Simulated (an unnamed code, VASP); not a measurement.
# CrTe in two plane-wave programs, part 3 of 3

Wanted: the spread between two codes on one cell, functional and k mesh. The cell is taken from a series of VASP runs on this material, whose earlier steps may have relaxed, scaled or displaced it; both programs get it as it stands.

VASP 6.6.1 and the unnamed code.

So far. Step 4 (Comparison): The walks stopped with 0.00 GPa left in the unnamed code and 0.01 GPa in VASP; each walk ends within a tolerance, so the volume difference is uncertain by about these residues over the bulk modulus, most in soft cells.

In doubt: warnings of the run leave room for a lower electronic state, so energies may not be the lowest and differences between runs may mislead.

## Step 5: unnamed code: relaxation of cell and atoms, PBEsol

Level of this step: the unnamed code beside VASP: Kohn-Sham DFT, plane waves, PBEsol (unnamed code).

The relaxed volume is the usual yardstick between codes: its relative difference is about their pressure difference at one cell divided by the bulk modulus. The cell compared in this pair holds 83.85 Å³, against 92.85 Å³ for the pair before.

The cell is taken from a series of VASP runs on this material, whose earlier steps may have relaxed, scaled or displaced it; both programs get it as it stands.

Contents of input.yaml:

```yaml
crystal:
  lattice:
    - [4.0262903233, 0.0, 0.0]
    - [-2.0131451616, 3.4868697029, 0.0]
    - [0.0, 0.0, 5.9725319546]
  atoms:
    - { symbol: Te, position: [0.6666666667, 0.3333333333, 0.75] }
    - { symbol: Te, position: [0.3333333333, 0.6666666667, 0.25] }
    - { symbol: Cr, position: [0.0, 0.0, 0.5], spin: 3.0 }
    - { symbol: Cr, position: [0.0, 0.0, 0.0], spin: 3.0 }
hamiltonian:
  xc: pbesol
  pseudopotentials: { kind: paw }
magnetization:
  spin_polarized: true
kpoints:
  mp_grid: { grid: [8, 8, 6] }
scf:
  occupations: { method: gaussian, width: 0.05 }
relax:
  f_tol: 0.01
  max_steps: 60
  cell: { stress_tol: 0.05 }
output:
  forces: true
  stress: true
```

Run with:

```
$ dft run input.yaml --threads 4 --pin off --max-ram 9216MiB --backend cpu --events-out ev --progress --plain --runs-dir out
```

Numbers of over 12 decimals in the logs are rounded to 6 here.

Output:

```text
[...]
Crystal: 4 atoms, lattice volume = 83.849 Å³
Basis set: ecut = 420 eV, 1639 PW (Γ), exchange–correlation on 54×54×80 points (8 copies of the dense FFT grid, shifted against one another)
Bands: 40, of which v1, the nominal top of the filled ones, is band 30 counted from 1 (29 counted from 0)
Symmetry: 24 space group operations
[...]
cell:  # Å, volume = 84.0309 Å³
    - [4.031895, -2.8907694886876722e-11, 0.0]
    - [-2.015947, 3.491723, 0.0]
    - [0.0, 0.0, 5.968842]
  atoms:
    - { symbol: Te, position: [0.666667, 0.333333, 0.750000] }
    - { symbol: Te, position: [0.333333, 0.666667, 0.250000] }
    - { symbol: Cr, position: [0, 0, 0.500000] }
    - { symbol: Cr, position: [0, 0, 0] }
[key lines of the parts left out:]
SCF converged after 6 iterations
Magnetization: 6.8877 μB (33.4438 up, 26.5562 down)
Free energy (F): -20501.142289 eV
Fermi energy:    13.421355 eV
P = ⅓ Tr σ = -0.0397 GPa (-0.397 kbar)
```

It took 13 s on 4 threads of Arm Neoverse V1, shared host; peak memory 0.56 GiB; 47 s of CPU time.

## Step 6: VASP: relaxation of cell and atoms, PBEsol

The same cell, functional, mesh and smearing now go to VASP, with its own data sets and cutoff.

Contents of INCAR:

```
SYSTEM = CrTe
PREC = Accurate
ENCUT = 450
EDIFF = 1E-06
NELM = 100
ISMEAR = 0
SIGMA = 0.05
LREAL = .FALSE.
ALGO = Normal
GGA = PS
NBANDS = 30
ISPIN = 2
MAGMOM = 0 0 3 3
LASPH = .TRUE.
LMAXMIX = 4
LORBIT = 11
LWAVE = .FALSE.
LCHARG = .FALSE.
KPAR = 8
IBRION = 2
NSW = 50
ISIF = 3
EDIFFG = -0.006
```

Contents of POSCAR:

```
CrTe
1.0
    4.0262903233      0.0000000000      0.0000000000
   -2.0131451616      3.4868697029      0.0000000000
    0.0000000000      0.0000000000      5.9725319546
Te Cr
2 2
Direct
    0.6666666667      0.3333333333      0.7500000000
    0.3333333333      0.6666666667      0.2500000000
    0.0000000000      0.0000000000      0.5000000000
    0.0000000000      0.0000000000      0.0000000000
```

Contents of KPOINTS:

```
Automatic mesh
0
Gamma
8 8 6
0 0 0
```

The projector-augmented-wave data sets are Te and Cr_pv (PBE family, release 64).

Run with:

```
$ mpirun -np 8 vasp_std
```

Output:

```text
[banner, memory and clock lines left out]
running    8 mpi-ranks, on    1 nodes
[...]
[... a notice as in an earlier step ...]

|                                                                             |
|               ----> ADVICE to this user running VASP <----                  |
|                                                                             |
|     You enforced a specific xc type in the INCAR file but a different       |
|     [... a line on the potential file left out ...]
|     I HOPE YOU KNOW WHAT YOU ARE DOING!                                     |
|                                                                             |

 LDA part: xc-table for (Slater+PW92), standard interpolation
 POSCAR, INCAR and KPOINTS ok, starting setup
[...]
entering main loop
       N       E                     dE             d eps       ncg     rms          rms(c)
DAV:   1     0.301717033175E+03    0.30172E+03   -0.16958E+04  5192   0.105E+03
DAV:   2    -0.118808917490E+02   -0.31360E+03   -0.29966E+03  4926   0.317E+02
DAV:   3    -0.279677520851E+02   -0.16087E+02   -0.15692E+02  5758   0.779E+01
DAV:   4    -0.283338410864E+02   -0.36609E+00   -0.36540E+00  5672   0.109E+01
[...]
DAV:  14    -0.273129416861E+02    0.13759E-05   -0.39030E-06  4906   0.115E-02    0.732E-03
DAV:  15    -0.273129404943E+02    0.11918E-05   -0.82988E-07  3442   0.748E-03    0.248E-03
DAV:  16    -0.273129402369E+02    0.25737E-06   -0.90406E-08  3234   0.205E-03
   1 F= -.27312940E+02 E0= -.27310493E+02  d E =-.273129E+02  mag=     6.8783
[... from here on, the cycles between the ionic steps are left out ...]
   2 F= -.27312992E+02 E0= -.27310548E+02  d E =-.515078E-04  mag=     6.8706
   3 F= -.27313002E+02 E0= -.27310555E+02  d E =-.615951E-04  mag=     6.8669
   4 F= -.27313005E+02 E0= -.27310549E+02  d E =-.646125E-04  mag=     6.8609
   5 F= -.27313007E+02 E0= -.27310555E+02  d E =-.662898E-04  mag=     6.8640
   6 F= -.27313017E+02 E0= -.27310553E+02  d E =-.108115E-04  mag=     6.8656
 trial-energy change:   -0.000011  1 .order   -0.000015   -0.000017   -0.000012
 step:   3.9301(harm=  3.9301)  dis= 0.00000  next Energy=   -27.313036 (dE=-0.296E-04)
 reached required accuracy - stopping structural energy minimisation
```

Hardware: 8 MPI ranks of Intel Xeon 6975P-C (Granite Rapids), shared host.

Parts of OUTCAR (step 6):

```text
  Total        0.0148694      0.0148694     -0.0095121      0.0000000      0.0000000     -0.0000000
  in kB        0.2845186      0.2845186     -0.1820099      0.0000000      0.0000000     -0.0000000
  external PRESSURE =       0.1290091 kB  Pullay stress =       0.0000000 kB

 POSITION                                       TOTAL-FORCE (eV/Angst)
 -----------------------------------------------------------------------------------
      2.01362      1.16256      4.47106        -0.000000      0.000000      0.000000
     -0.00000      2.32513      1.49035         0.000000      0.000000     -0.000000
      0.00000      0.00000      2.98070        -0.000000     -0.000000      0.000000
      0.00000      0.00000     -0.00000        -0.000000     -0.000000      0.000000
 -----------------------------------------------------------------------------------
    total drift:                               -0.000000      0.000000      0.000000

  FREE ENERGIE OF THE ION-ELECTRON SYSTEM (eV)
  ---------------------------------------------------
  free  energy   TOTEN  =       -27.3130173383 eV

  energy  without entropy=      -27.3080894458  energy(sigma->0) =      -27.31055339

 magnetization (x)
# of ion       s       p       d       tot
------------------------------------------
    1        0.003  -0.122   0.024  -0.095
    2        0.003  -0.122   0.024  -0.095
    3        0.038   0.035   3.168   3.241
    4        0.038   0.035   3.168   3.241
--------------------------------------------------
tot          0.084  -0.174   6.383   6.292

[... 1 part as in an earlier step ...]

[... 3 further parts left out ...]
[key lines of the parts left out:]
E-fermi :   8.8782
```

## Step 7: Differences

What differs besides the data sets and the points named for the pairs above, as far as they apply: the unnamed code makes its cores anew for this functional, VASP keeps those of its PBE data sets. Total energies have different zeros and are not compared.

Both answers:

```tsv
quantity	unnamed code	VASP	difference
volume (Å³)	84.03	83.73	+0.36 %
edge a after relaxation, in the typed setting (Å)	4.032	4.027	+0.12 %
edge c after relaxation, in the typed setting (Å)	5.969	5.961	+0.12 %
total moment (μB)	6.89	6.87	+0.02
moment on Cr3 (μB)	3.22	3.24	-0.02
moment on Cr4 (μB)	3.22	3.24	-0.02
moment on Te1 (μB)	-0.08	-0.10	+0.02
moment on Te2 (μB)	-0.08	-0.10	+0.02
```

The walks stopped with -0.04 GPa left in the unnamed code and 0.01 GPa in VASP; each walk ends within a tolerance, so the volume difference is uncertain by about these residues over the bulk modulus, most in soft cells.

## Step 8: Summary of results

- difference in volume (relaxation of cell and atoms, PBE): 0.39 %
- difference in volume (relaxation of cell and atoms, PBEsol): 0.36 %

The difference in volume is 0.39 % (relaxation of cell and atoms, PBE), within the 1.2 % picked in this series as the mark of a large difference, as far as the stopping tolerances let one tell. How closely two codes agree says nothing of how well the functional describes the real material.

[Lines on the potential files, build, host, timing and source positions are cut from VASP's logs without a mark.]

[Logs are printed without paths, hosts, clocks, repeated set-up lines and the standing remarks that a program may print on its own settings, such as how far it seeks lower states.]

[Hosts, paths, dates, database ids (printed as entryN), source tags and the programs' standing remarks are cut or masked in the printed files.]
